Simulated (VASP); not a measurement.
A run of VASP 6.6.1 is set up as follows.

Contents of INCAR:

```
PREC     = Accurate       # precision mode
ENCUT    = 520            # plane-wave cutoff, eV
EDIFF    = 1E-8           # SCF threshold, eV
ISMEAR   = 1              # smearing method
SIGMA    = 0.2            # smearing width, eV
LREAL    = F              # projectors in reciprocal space
LASPH    = T              # aspherical terms in the spheres
NELM     = 80             # most SCF steps
ALGO     = Normal         # electronic algorithm
ISIF     = 2              # what is computed and relaxed
LWAVE    = F              # write WAVECAR
LCHARG   = F              # write CHGCAR
GGA      = PS             # functional
LEFG     = T
```

KPOINTS

```
Automatic mesh
0
Gamma
  9 9 7
```

The input POSCAR:

```
TiHg
1.0
    3.0090000000      0.0000000000      0.0000000000
    0.0000000000      3.0090000000      0.0000000000
    0.0000000000      0.0000000000      4.0410000000
Hg Ti
1 1
Direct
    0.0000000000      0.0000000000      0.0000000000
    0.5000000000      0.5000000000      0.5000000000
```

Potentials or basis: VASP PAW PBE potentials, release 64 (Hg, Ti_sv).

Launch:

```sh
$ cat potpaw_PBE.64/Hg/POTCAR potpaw_PBE.64/Ti_sv/POTCAR > POTCAR
$ mpirun -np 1 vasp_std > vasp.out
```

(1) Predict the pressure.

(2) What does it give for the band gap on the k mesh?

Answers

(1) -2.3 GPa.

(2) none (metal or under the smearing width).

Caveat: the PAW data sets were made with another functional, which shifts forces and pressure a little.

Timing: the VASP run behind this (2 atoms in its input) took 12 s of wall time on one MPI rank of Intel Xeon 6975P-C (Granite Rapids). The host was shared, so the time is rough.
